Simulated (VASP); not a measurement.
# SrC2 (I4/mmm) in VASP: single point with PBEsol

Aim: the single point of SrC2 with PBEsol.

All numbers are computed with VASP 6.6.1; they aren't measurements. Logs are shortened: lines on timing, memory, paths and dates and some standing lists are left out, and cuts for length are marked.

## (1) The cell of the first run

Symmetry: I4/mmm, No. 139, tetragonal system. The conventional cell has a = 4.050 Å, b = 4.050 Å, c = 6.745 Å, α = 90.00°, β = 90.00°, γ = 90.00°. Within 3.6 Å of Sr (site symmetry 4/mmm) lie 10 C at 2.74 to 2.93 Å. Within 1.7 Å of C (site symmetry 4mm) lie 1 C at 1.26 Å.

## (2) Single point, PBEsol

INCAR

```
PREC = Accurate
ENCUT = 1300
EDIFF = 1E-6
ISMEAR = 0
SIGMA = 0.02
LREAL = F
LASPH = T
NELM = 120
ALGO = Normal
ISIF = 2
LWAVE = F
LCHARG = F
GGA = PS
NBANDS = 16
GGA_COMPAT = F
```

KPOINTS

```
regular mesh
0
Gamma
  10 10 10
```

POSCAR

```
SrC2
1.0
   -2.0249814334      2.0249814334      3.3722965136
    2.0249814334     -2.0249814334      3.3722965136
    2.0249814334      2.0249814334     -3.3722965136
Sr C
1 2
Direct
    0.0000000000      0.0000000000      0.0000000000
    0.4065876533      0.4065876533      0.0000000000
    0.5934123467      0.5934123467      0.0000000000
```

Potentials or basis: VASP PAW PBE potentials, release 64 (Sr_sv, C_h).

The run is started by

```bash
$ cat potpaw_PBE.64/Sr_sv/POTCAR potpaw_PBE.64/C_h/POTCAR > POTCAR
$ mpirun -np 1 vasp_std > vasp.out
```

OUTCAR:

```text
PREC = Accurate
   ENCUT = 1300
   EDIFF = 1E-6
   ISMEAR = 0
   LREAL = F
   LASPH = T
   NELM = 120
   ISIF = 2
   GGA = PS

 ion  position               nearest neighbor table
   1  0.000  0.000  0.000-   2 2.74   3 2.74   3 2.93   2 2.93   3 2.93   3 2.93   3 2.93   2 2.93
                             2 2.93   2 2.93
   2  0.407  0.407  0.000-   3 1.26   1 2.74   1 2.93   1 2.93   1 2.93   1 2.93
   3  0.593  0.593  0.000-   2 1.26   1 2.74   1 2.93   1 2.93   1 2.93   1 2.93

  LATTYP: Found a body centered tetragonal cell.
 ALAT       =     4.0499628668
 C/A-ratio  =     1.6653468807

  Lattice vectors:

 A1 = (  -2.0249814334,   2.0249814334,   3.3722965136)
 A2 = (   2.0249814334,  -2.0249814334,   3.3722965136)
 A3 = (   2.0249814334,   2.0249814334,  -3.3722965136)

Analysis of symmetry for initial positions (statically):
=====================================================================
 Subroutine PRICEL returns:
 Original cell was already a primitive cell.

 Routine SETGRP: Setting up the symmetry group for a
 body centered tetragonal supercell.

 Subroutine GETGRP returns: Found 16 space group operations
 (whereof 16 operations were pure point group operations)
 out of a pool of 16 trial point group operations.

The static configuration has the point symmetry D_4h.

Analysis of symmetry for dynamics (positions and initial velocities):
=====================================================================
 Subroutine PRICEL returns:
 Original cell was already a primitive cell.

 Routine SETGRP: Setting up the symmetry group for a
 body centered tetragonal supercell.

 Subroutine GETGRP returns: Found 16 space group operations
 (whereof 16 operations were pure point group operations)
 out of a pool of 16 trial point group operations.

The dynamic configuration has the point symmetry D_4h.

 Subroutine INISYM returns: Found 16 space group operations
 (whereof 16 operations are pure point group operations),
 and found     1 'primitive' translations

----------------------------------------------------------------------------------------

                                     Primitive cell

  volume of cell :      55.3131

  direct lattice vectors                    reciprocal lattice vectors
    -2.024981433  2.024981433  3.372296514     0.000000000  0.246915844  0.148266915
     2.024981433 -2.024981433  3.372296514     0.246915844  0.000000000  0.148266915
     2.024981433  2.024981433 -3.372296514     0.246915844  0.246915844  0.000000000

  length of vectors
     4.424192964  4.424192964  4.424192964     0.288011306  0.288011306  0.349191736

  position of ions in fractional coordinates (direct lattice)
     0.000000000  0.000000000  0.000000000
     0.406587653  0.406587653  0.000000000
     0.593412347  0.593412347  0.000000000

  ion indices of the primitive-cell ions
   primitive index   ion index
                 1           1
                 2           2
                 3           3

----------------------------------------------------------------------------------------

 KPOINTS: regular mesh

Automatic generation of k-mesh.
 Grid dimensions read from file:
 generate k-points for:   10   10   10

 Generating k-lattice:

  Cartesian coordinates                     Fractional coordinates (reciprocal lattice)
     0.000000000  0.024691584  0.014826691     0.100000000 -0.000000000  0.000000000
     0.024691584  0.000000000  0.014826691    -0.000000000  0.100000000  0.000000000
     0.024691584  0.024691584  0.000000000     0.000000000  0.000000000  0.100000000

  Length of vectors
     0.028801131  0.028801131  0.034919174

  Shift w.r.t. Gamma in fractional coordinates (k-lattice)
     0.000000000  0.000000000  0.000000000

 Subroutine IBZKPT returns following result:
 ===========================================

 Found    102 irreducible k-points:

 Following reciprocal coordinates:
            Coordinates               Weight
  0.000000  0.000000  0.000000      1.000000
  0.100000 -0.000000  0.000000      8.000000
  0.200000 -0.000000  0.000000      8.000000
  0.300000  0.000000  0.000000      8.000000
  0.400000  0.000000  0.000000      8.000000
  0.500000  0.000000  0.000000      4.000000
[... 16 lines left out ...]
  0.300000  0.300000  0.000000      8.000000
  0.400000  0.300000 -0.000000     16.000000
 [... further k-points ...]
   k-points           NKPTS =    102   k-points in BZ     NKDIM =    102   number of bands    NBANDS=     16
   number of dos      NEDOS =    301   number of ions     NIONS =      3
   total plane-waves  NPLWV = 157464
   dimension x,y,z NGX =    54 NGY =   54 NGZ =   54
   dimension x,y,z NGXF=   108 NGYF=  108 NGZF=  108
   ions per type =               1   2
   NGX,Y,Z   is equivalent  to a cutoff of  20.29, 20.29, 20.29 a.u.
   NGXF,Y,Z  is equivalent  to a cutoff of  40.58, 40.58, 40.58 a.u.
 SYSTEM =  unknown system
   PREC   = accura    normal or accurate (medium, high low for compatibility)
   ISTART =      0    job   : 0-new  1-cont  2-samecut
   ICHARG =      2    charge: 1-file 2-atom 10-const
   ISPIN  =      1    spin polarized calculation?
   LNONCOLLINEAR =      F non collinear calculations
   LSORBIT =      F    spin-orbit coupling
   LASPH  =      T    aspherical Exc in radial PAW
   ENCUT  = 1300.0 eV  95.55 Ry    9.77 a.u.  13.01 13.01 13.01*2*pi/ulx,y,z
   NELM   =    120;   NELMIN=  2; NELMDL= -5     # of ELM steps
   EDIFF  = 0.1E-05   stopping-criterion for ELM
   LREAL  =      F    real-space projection
   EDIFFG = 0.1E-04   stopping-criterion for IOM
   NSW    =      0    number of steps for IOM
   IBRION =     -1    ionic relax: 0-MD 1-quasi-New 2-CG
   NFREE  =      0    steps in history (QN), initial steepest desc. (CG)
   ISIF   =      2    stress and relaxation
   ISYM   =      2    0-nonsym 1-usesym 2-fastsym
   POTIM  = 0.5000    time-step for ionic-motion
   TEBEG  =    0.0;   TEEND  =   0.0 temperature during run
   PSTRESS=    0.0 pullay stress
   NELECT =      18.0000    total number of electrons
   NUPDOWN=      -1.0000    fix difference up-down
   EMIN   =  10.00;   EMAX   =-10.00  energy-range for DOS
   EFERMI =   0.00;   METHOD = LEGACY
   ISMEAR =     0;   SIGMA  =   0.02  broadening in eV -4-tet -1-fermi 0-gaus
   EFERMI_NEDOS =   21; number of points for ismear=-14 and -15
   IALGO  =     38    algorithm
   IMIX   =      4    mixing-type and parameters
     AMIX     =   0.40;   BMIX     =  1.00
     AMIX_MAG =   1.60;   BMIX_MAG =  1.00
  volume/ion in A,a.u.               =      18.44       124.42
  Fermi-wavevector in a.u.,A,eV,Ry     =   1.126047  2.127920 17.251930  1.267981
  Thomas-Fermi vector in A             =   2.262727
   LORBIT       =      0    0 simple, 1 ext, 2 COOP (PROOUT), +10 PAW based schemes
   GGA     = PS    functional components
   LHFCALC =     F    Hartree Fock is set to
   AEXX    =    0.0000 exact exchange contribution
   IVDW    =     0    specifies the selected vdW correction
   LEPSILON=     F    determine dielectric tensor
   LRPA    =     F    only Hartree local field effects (RPA)
 non-spin polarized calculation
 Gauss-broadening in eV      SIGMA  =   0.02
  energy-cutoff  :     1300.00
  volume of cell :       55.31
 maximum number of plane-waves:      5905
 NGX is ok and might be reduce to    54
   NGX = 25   NGY = 25   NGZ = 25

 number of electron      18.0000000 magnetization

 Free energy of the ion-electron system (eV)
  ---------------------------------------------------
  ext. energy  EPLUGINS =         0.00000000
  ---------------------------------------------------
  free energy    TOTEN  =       -20.85764104 eV

  energy without entropy =      -20.85764104  energy(sigma->0) =      -20.85764104

 E-fermi :   1.1251     XC(G=0):  -9.3262

 val. band max:        1.0229070938   @ k =  -0.4000  -0.4000   0.4000
 cond. band min:       2.4315113378   @ k =   0.5000   0.5000   0.0000
 fundamental gap:      1.4086042440
 Fermi energy:         1.1250514336

 k-point     1 :       0.0000    0.0000    0.0000
  band No.  band energies     occupation
      1     -32.0059      2.00000
      2     -14.0180      2.00000
      3     -14.0180      2.00000
      4     -13.9109      2.00000
      5     -11.4226      2.00000
      6      -1.3216      2.00000
[... 8 lines left out ...]
     15      10.7738      0.00000
     16      10.9829      0.00000

 k-point     2 :       0.1000   -0.0000    0.0000
  band No.  band energies     occupation
      1     -32.0040      2.00000
      2     -14.0708      2.00000
      3     -14.0168      2.00000
      4     -13.9207      2.00000
      5     -11.3534      2.00000
      6      -1.7412      2.00000
[... 8 lines left out ...]
     15      10.6775      0.00000
     16      11.1418      0.00000

 k-point     3 :       0.2000   -0.0000    0.0000
  band No.  band energies     occupation
      1     -31.9991      2.00000
      2     -14.2045      2.00000
      3     -14.0138      2.00000
      4     -13.9388      2.00000
      5     -11.1831      2.00000
      6      -2.1656      2.00000
[... 8 lines left out ...]
     15      10.2699      0.00000
     16      10.5462      0.00000

 k-point     4 :       0.3000    0.0000    0.0000
  band No.  band energies     occupation
      1     -31.9930      2.00000
      2     -14.3551      2.00000
      3     -14.0099      2.00000
      4     -13.9578      2.00000
      5     -10.9891      2.00000
      6      -2.5206      2.00000
[... 8 lines left out ...]
     15       9.4476      0.00000
     16      10.0156      0.00000
[... 324 lines left out ...]
 k-point    22 :      -0.2000    0.2000    0.0000
  band No.  band energies     occupation
      1     -31.9951      2.00000
      2     -14.2212      2.00000
      3     -14.0787      2.00000
      4     -13.9360      2.00000
      5     -11.1238      2.00000
      6      -1.5742      2.00000
[... 8 lines left out ...]
     15       9.6554      0.00000
     16      10.6594      0.00000

 k-point    23 :       0.3000    0.3000    0.0000
  band No.  band energies     occupation
      1     -31.9821      2.00000
      2     -14.2993      2.00000
      3     -14.1859      2.00000
      4     -13.9937      2.00000
      5     -11.0073      2.00000
      6      -2.6017      2.00000
[... 8 lines left out ...]
     15       9.9930      0.00000
     16      10.4195      0.00000

 k-point    24 :       0.4000    0.3000   -0.0000
  band No.  band energies     occupation
      1     -31.9792      2.00000
      2     -14.3165      2.00000
      3     -14.1835      2.00000
      4     -13.9990      2.00000
      5     -11.0472      2.00000
      6      -2.4158      2.00000
[... 8 lines left out ...]
     15      10.0541      0.00000
     16      10.3591      0.00000

 [... further k-points ...]

------------------------ aborting loop because EDIFF is reached ----------------------------------------

  FORCE on cell =-STRESS in cart. coord.  units (eV):
  Direction    XX          YY          ZZ          XY          YZ          ZX
  --------------------------------------------------------------------------------------
  -------------------------------------------------------------------------------------
  Total        0.0512838      0.0512838      0.1160601      0.0000000      0.0000000      0.0000000
  in kB        1.4854682      1.4854682      3.3617516      0.0000000      0.0000000      0.0000000
  external PRESSURE =       2.1108960 kB  Pullay stress =       0.0000000 kB

 VOLUME and BASIS-vectors are now :
 -----------------------------------------------------------------------------
  energy-cutoff  :     1300.00
  volume of cell :       55.31
      direct lattice vectors                 reciprocal lattice vectors
    -2.024981433  2.024981433  3.372296514     0.000000000  0.246915844  0.148266915
     2.024981433 -2.024981433  3.372296514     0.246915844  0.000000000  0.148266915
     2.024981433  2.024981433 -3.372296514     0.246915844  0.246915844  0.000000000

 POSITION                                       TOTAL-FORCE (eV/Angst)
 -----------------------------------------------------------------------------------
      0.00000      0.00000      0.00000        -0.000000     -0.000000      0.000000
      0.00000      0.00000      2.74227        -0.000000     -0.000000     -0.029387
      0.00000      0.00000      4.00232         0.000000      0.000000      0.029387
 -----------------------------------------------------------------------------------
    total drift:                               -0.000000      0.000000     -0.000000

  FREE ENERGIE OF THE ION-ELECTRON SYSTEM (eV)
  ---------------------------------------------------
  free  energy   TOTEN  =       -20.8576410388 eV

  energy  without entropy=      -20.8576410388  energy(sigma->0) =      -20.85764104
```

Run time: 6.3 min. Hardware: 1 thread of Intel Xeon Platinum 8375C at 2.90GHz (Ice Lake), shared host; peak memory 0.63 GiB.

What came out:

| Item | Value |
| --- | --- |
| Free energy | -20.8576 eV |
| Pressure | 0.2 GPa |
| Largest force | 0.029 eV/Å |
| Band gap on the k mesh | 1.41 eV (least direct gap 2.26 eV) |

Forces on the atoms (eV/Å):
```
Sr   0.000  0.000  0.000
C    0.000  0.000 -0.029
C    0.000  0.000  0.029
```

Caveat: the PAW data sets were made with another functional, which shifts forces and pressure a little. A k mesh can miss the band edges.
